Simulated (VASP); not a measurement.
# Ta (Im-3m) in VASP: further runs, part 2 of 2

VASP 6.6.1. The steps go on from the part before.

### 3 Single point, PBEsol (2 of 3 Ta sites taken by W, cell and atoms relaxed)

File INCAR:

```
SYSTEM = TaW2
PREC = Accurate
ENCUT = 520
EDIFF = 1E-6
ISMEAR = 0
SIGMA = 0.1
LREAL = .False.
LASPH = .True.
NELM = 100
ALGO = Fast
ISIF = 2
LWAVE = .False.
LCHARG = .True.
GGA = PS
LELF = .True.
LVHAR = .True.
NBANDS = 26
```

File KPOINTS:

```
regular mesh
0
Gamma
  14 14 14
  0 0 0
```

File POSCAR:

```
TaW2
1.0
    3.1843152208      0.0000000000      0.0000000000
    0.0000000000      3.1843152208      0.0000000000
   -1.5921576104     -1.5921576104      4.8008393951
W Ta
2 1
Direct
    0.0035496218      0.0035496218      0.0070992436
    0.6631170449      0.6631170449      0.3262340897
    0.3333333333      0.3333333333      0.6666666667
```

Potentials or basis: VASP PAW PBE potentials, release 64 (W_sv, Ta_pv).

Started as:

```console
$ cat potpaw_PBE.64/W_sv/POTCAR potpaw_PBE.64/Ta_pv/POTCAR > POTCAR
$ mpirun -np 1 vasp_std > vasp.out
```

OUTCAR:

```text
SYSTEM = TaW2
   PREC = Accurate
   ENCUT = 520
   EDIFF = 1E-6
   ISMEAR = 0
   LREAL = .False.
   LASPH = .True.
   NELM = 100
   ISIF = 2
   GGA = PS

 ion  position               nearest neighbor table
   1  0.004  0.004  0.007-   2 2.72   2 2.72   2 2.72   2 2.72   3 2.78   3 2.78   3 2.78   3 2.78
                             3 3.17   2 3.27
   2  0.663  0.663  0.326-   1 2.72   1 2.72   1 2.72   1 2.72   3 2.78   3 2.78   3 2.78   3 2.78
                             3 3.17   1 3.27
   3  0.333  0.333  0.667-   1 2.78   2 2.78   1 2.78   1 2.78   1 2.78   2 2.78   2 2.78   2 2.78
                             2 3.17   1 3.17

  LATTYP: Found a body centered tetragonal cell.
 ALAT       =     3.1843152208
 C/A-ratio  =     3.0153041155

  Lattice vectors:

 A1 = (   1.5921576104,  -1.5921576104,  -4.8008393951)
 A2 = (  -1.5921576104,   1.5921576104,  -4.8008393951)
 A3 = (   1.5921576104,   1.5921576104,   4.8008393951)

Analysis of symmetry for initial positions (statically):
=====================================================================
 Subroutine PRICEL returns:
 Original cell was already a primitive cell.

 Routine SETGRP: Setting up the symmetry group for a
 body centered tetragonal supercell.

 Subroutine GETGRP returns: Found 16 space group operations
 (whereof  8 operations were pure point group operations)
 out of a pool of 16 trial point group operations.

The static configuration has the point symmetry C_4v.
 The point group associated with its full space group is D_4h.

Analysis of symmetry for dynamics (positions and initial velocities):
=====================================================================
 Subroutine PRICEL returns:
 Original cell was already a primitive cell.

 Routine SETGRP: Setting up the symmetry group for a
 body centered tetragonal supercell.

 Subroutine GETGRP returns: Found 16 space group operations
 (whereof  8 operations were pure point group operations)
 out of a pool of 16 trial point group operations.

The dynamic configuration has the point symmetry C_4v.
 The point group associated with its full space group is D_4h.

 Subroutine INISYM returns: Found 16 space group operations
 (whereof  8 operations are pure point group operations),
 and found     1 'primitive' translations

----------------------------------------------------------------------------------------

                                     Primitive cell

  volume of cell :      48.6799

  direct lattice vectors                    reciprocal lattice vectors
     3.184315221  0.000000000  0.000000000     0.314039261  0.000000000  0.104148454
     0.000000000  3.184315221  0.000000000     0.000000000  0.314039261  0.104148454
    -1.592157610 -1.592157610  4.800839395     0.000000000  0.000000000  0.208296908

  length of vectors
     3.184315221  3.184315221  5.302639966     0.330858819  0.330858819  0.208296908

  position of ions in fractional coordinates (direct lattice)
     0.003549622  0.003549622  0.007099244
     0.663117045  0.663117045  0.326234090
     0.333333333  0.333333333  0.666666667

  ion indices of the primitive-cell ions
   primitive index   ion index
                 1           1
                 2           2
                 3           3

[... 24 lines left out ...]
 Found    244 irreducible k-points:

 Following reciprocal coordinates:
            Coordinates               Weight
  0.000000  0.000000  0.000000      1.000000
  0.071429  0.000000  0.000000      8.000000
  0.142857  0.000000  0.000000      8.000000
  0.214286  0.000000 -0.000000      8.000000
  0.285714  0.000000  0.000000      8.000000
  0.357143  0.000000  0.000000      8.000000
[... 16 lines left out ...]
  0.214286  0.142857  0.000000     16.000000
  0.285714  0.142857  0.000000     16.000000
 [... further k-points ...]
   k-points           NKPTS =    244   k-points in BZ     NKDIM =    244   number of bands    NBANDS=     26
   number of dos      NEDOS =    301   number of ions     NIONS =      3
   total plane-waves  NPLWV =  23040
   dimension x,y,z NGX =    24 NGY =   24 NGZ =   40
   dimension x,y,z NGXF=    48 NGYF=   48 NGZF=   80
   ions per type =               2   1
   NGX,Y,Z   is equivalent  to a cutoff of  12.53, 12.53, 12.54 a.u.
   NGXF,Y,Z  is equivalent  to a cutoff of  25.06, 25.06, 25.08 a.u.
 SYSTEM =  TaW2
   PREC   = accura    normal or accurate (medium, high low for compatibility)
   ISTART =      0    job   : 0-new  1-cont  2-samecut
   ICHARG =      2    charge: 1-file 2-atom 10-const
   ISPIN  =      1    spin polarized calculation?
   LNONCOLLINEAR =      F non collinear calculations
   LSORBIT =      F    spin-orbit coupling
   LASPH  =      T    aspherical Exc in radial PAW
   ENCUT  =  520.0 eV  38.22 Ry    6.18 a.u.   5.92  5.92  9.86*2*pi/ulx,y,z
   NELM   =    100;   NELMIN=  2; NELMDL= -5     # of ELM steps
   EDIFF  = 0.1E-05   stopping-criterion for ELM
   LREAL  =      F    real-space projection
   EDIFFG = 0.1E-04   stopping-criterion for IOM
   NSW    =      0    number of steps for IOM
   IBRION =     -1    ionic relax: 0-MD 1-quasi-New 2-CG
   NFREE  =      0    steps in history (QN), initial steepest desc. (CG)
   ISIF   =      2    stress and relaxation
   ISYM   =      2    0-nonsym 1-usesym 2-fastsym
   POTIM  = 0.5000    time-step for ionic-motion
   TEBEG  =    0.0;   TEEND  =   0.0 temperature during run
   PSTRESS=    0.0 pullay stress
   NELECT =      39.0000    total number of electrons
   NUPDOWN=      -1.0000    fix difference up-down
   EMIN   =  10.00;   EMAX   =-10.00  energy-range for DOS
   EFERMI =   0.00;   METHOD = LEGACY
   ISMEAR =     0;   SIGMA  =   0.10  broadening in eV -4-tet -1-fermi 0-gaus
   EFERMI_NEDOS =   21; number of points for ismear=-14 and -15
   IALGO  =     68    algorithm
   IMIX   =      4    mixing-type and parameters
     AMIX     =   0.40;   BMIX     =  1.00
     AMIX_MAG =   1.60;   BMIX_MAG =  1.00
  volume/ion in A,a.u.               =      16.23       109.50
  Fermi-wavevector in a.u.,A,eV,Ry     =   1.520477  2.873285 31.454645  2.311851
  Thomas-Fermi vector in A             =   2.629323
   LORBIT       =      0    0 simple, 1 ext, 2 COOP (PROOUT), +10 PAW based schemes
   GGA     = PS    functional components
   LHFCALC =     F    Hartree Fock is set to
   AEXX    =    0.0000 exact exchange contribution
   IVDW    =     0    specifies the selected vdW correction
   LEPSILON=     F    determine dielectric tensor
   LRPA    =     F    only Hartree local field effects (RPA)
 non-spin polarized calculation
 RMM-DIIS sequential band-by-band and
 Gauss-broadening in eV      SIGMA  =   0.10
  energy-cutoff  :      520.00
  volume of cell :       48.68
 maximum number of plane-waves:      1336
   NGX = 11   NGY = 11   NGZ = 19

 number of electron      38.9999997 magnetization

 Free energy of the ion-electron system (eV)
  ---------------------------------------------------
  ext. energy  EPLUGINS =         0.00000000
  ---------------------------------------------------
  free energy    TOTEN  =       -40.50912285 eV

  energy without entropy =      -40.50383938  energy(sigma->0) =      -40.50648111

 E-fermi :   9.0813     XC(G=0): -13.5062

 val. band max:        9.0645599859   @ k =   0.0000   0.0000   0.4286
 cond. band min:       9.1036567306   @ k =  -0.4286   0.0000   0.2143
 fundamental gap:      0.0390967447
 Fermi energy:         9.0813101689

 k-point     1 :       0.0000    0.0000    0.0000
  band No.  band energies     occupation
      1     -64.3662      2.00000
      2     -64.2362      2.00000
      3     -28.8240      2.00000
      4     -28.7004      2.00000
      5     -28.7004      2.00000
      6     -28.3437      2.00000
[... 685 lines left out ...]
     25      12.7816      0.00000
     26      13.3834      0.00000

 [... further k-points ...]

------------------------ aborting loop because EDIFF is reached ----------------------------------------

  FORCE on cell =-STRESS in cart. coord.  units (eV):
  Direction    XX          YY          ZZ          XY          YZ          ZX
  --------------------------------------------------------------------------------------
  -------------------------------------------------------------------------------------
  Total        0.1509503      0.1509503      0.1543087      0.0000000      0.0000000      0.0000000
  in kB        4.9681560      4.9681560      5.0786905      0.0000000      0.0000000      0.0000000
  external PRESSURE =       5.0050008 kB  Pullay stress =       0.0000000 kB

 VOLUME and BASIS-vectors are now :
 -----------------------------------------------------------------------------
  energy-cutoff  :      520.00
  volume of cell :       48.68
      direct lattice vectors                 reciprocal lattice vectors
     3.184315221  0.000000000  0.000000000     0.314039261  0.000000000  0.104148454
     0.000000000  3.184315221  0.000000000     0.000000000  0.314039261  0.104148454
    -1.592157610 -1.592157610  4.800839395     0.000000000  0.000000000  0.208296908

 POSITION                                       TOTAL-FORCE (eV/Angst)
 -----------------------------------------------------------------------------------
     -0.00000     -0.00000      0.03408         0.000000      0.000000     -0.011939
      1.59216      1.59216      1.56620        -0.000000     -0.000000      0.011939
     -0.00000     -0.00000      3.20056         0.000000      0.000000      0.000000
 -----------------------------------------------------------------------------------
    total drift:                                0.000010      0.000010     -0.000018

  FREE ENERGIE OF THE ION-ELECTRON SYSTEM (eV)
  ---------------------------------------------------
  free  energy   TOTEN  =       -40.5091228496 eV

  energy  without entropy=      -40.5038393794  energy(sigma->0) =      -40.50648111
```

OSZICAR:

```text
N       E                     dE             d eps       ncg     rms          rms(c)
DAV:   1     0.399809818730E+03    0.39981E+03   -0.21775E+04 12752   0.168E+03
DAV:   2    -0.262004164128E+02   -0.42601E+03   -0.41861E+03 14042   0.505E+02
DAV:   3    -0.420533756082E+02   -0.15853E+02   -0.15418E+02 15432   0.940E+01
DAV:   4    -0.423253643252E+02   -0.27199E+00   -0.27052E+00 15270   0.118E+01
DAV:   5    -0.423285253007E+02   -0.31610E-02   -0.31573E-02 15818   0.138E+00    0.342E+01
RMM:   6    -0.409104173117E+02    0.14181E+01   -0.18500E+00 13045   0.960E+00    0.146E+01
RMM:   7    -0.405291411918E+02    0.38128E+00   -0.14498E+00 14185   0.771E+00    0.145E+00
RMM:   8    -0.405109685775E+02    0.18173E-01   -0.19973E-01 15321   0.256E+00    0.108E+00
RMM:   9    -0.405085080814E+02    0.24605E-02   -0.46259E-02 17455   0.116E+00    0.118E-01
RMM:  10    -0.405090385022E+02   -0.53042E-03   -0.66910E-03 17525   0.437E-01    0.102E-01
RMM:  11    -0.405091061860E+02   -0.67684E-04   -0.11359E-03 17677   0.205E-01    0.432E-02
RMM:  12    -0.405091250117E+02   -0.18826E-04   -0.24704E-04 17775   0.108E-01    0.455E-02
RMM:  13    -0.405091214029E+02    0.36088E-05   -0.48849E-05 16664   0.613E-02    0.497E-03
RMM:  14    -0.405091227204E+02   -0.13175E-05   -0.14612E-05 15785   0.291E-02    0.225E-03
RMM:  15    -0.405091228496E+02   -0.12917E-06   -0.14379E-06 10756   0.846E-03
   1 F= -.40509123E+02 E0= -.40506481E+02  d E =-.528347E-02
```

stdout:

```text
POSCAR found type information on POSCAR W Ta
 POSCAR found :  2 types and       3 ions
 scaLAPACK will be used
 -----------------------------------------------------------------------------
|                                                                             |
|                                                                             |
|     You enforced a specific xc type in the INCAR file but a different       |
|     I HOPE YOU KNOW WHAT YOU ARE DOING!                                     |
|                                                                             |
 -----------------------------------------------------------------------------

 LDA part: xc-table for (Slater+PW92), standard interpolation
 POSCAR, INCAR and KPOINTS ok, starting setup
 FFT: planning ... GRIDC
 FFT: planning ... GRID_SOFT
 FFT: planning ... GRID
 WAVECAR not read
 entering main loop
WARNING in EDDRMM: call to ZHEGV failed, returncode =   6  3     21
WARNING in EDDRMM: call to ZHEGV failed, returncode =   8  4     23
```

It took 3.5 min on 1 thread of Intel Xeon 6975P-C, shared host; peak memory 0.38 GiB.

Results:

```
Free energy            : -40.5091 eV
Pressure               : 0.5 GPa
Largest force          : 0.012 eV/Å
Band gap on the k mesh : none (metal or under the smearing width)
```

Forces on the atoms (eV/Å):
```
W    0.000  0.000 -0.012
W    0.000  0.000  0.012
Ta   0.000  0.000  0.000
```

Caveat: the PAW data sets were made with another functional, which shifts forces and pressure a little.
